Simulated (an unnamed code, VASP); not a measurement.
**CdGa3 in VASP and in the unnamed code**

```
CELL_PARAMETERS angstrom
-1.65014 4.97614 2.54024
1.65014 -4.97614 2.54024
1.65014 4.97614 -2.54024
ATOMIC_POSITIONS crystal
Cd 0.83826 0.33826 0.50000
Ga 0.33835 0.33835 0.00000
Ga 0.24724 0.99503 0.25222
Ga 0.74281 0.99503 0.74778
```

Alike in both runs: task single point; functional PBE; k mesh 6 × 6 × 6; occupations gaussian, width 0.1 eV; no spin polarisation.

```csv
,VASP,unnamed code
version,VASP 6.6.1,unnamed code
potentials or method,"VASP PAW PBE potentials, release 64 (Cd, Ga_d)","scalar-relativistic, plane waves, PAW"
plane-wave cutoff (eV),520,420
valence electrons in the cell,51,59
```

The unnamed code gave:

- gap on the k mesh at the Fermi level (eV): none
- pressure (GPa): -0.8
- largest component of the traceless stress (GPa): 1.77
- rms of the force components (eV/Å): 0.033

Task: Estimate VASP's values.

Result: gap on the k mesh at the Fermi level (eV): none; pressure (GPa): -0.6; largest component of the traceless stress (GPa): 1.79; rms of the force components (eV/Å): 0.034.

Atom by atom the forces differ by 0.001 eV/Å (rms over components). A gap of «none» marks a metal or a gap that the smearing closes. With one functional, cell and mesh, what is left measures potentials, basis and numerics. The two sets of potentials don't hold the same shells in valence.

Caveats: the k mesh is coarse (spacing up to 0.38 Å⁻¹), so the values aren't converged.

Run times:

- unnamed code: 25 s of wall time on 1 thread (processor not recorded), started by `dft run input.yaml --threads 1 --pin off --max-ram 1331MiB --backend cpu --events-out ev --progress --plain --runs-dir out`.

Each run was timed once on a host shared with other jobs, which can slow it. A run may also have computed things that aren't shown. The unnamed code was a development build.
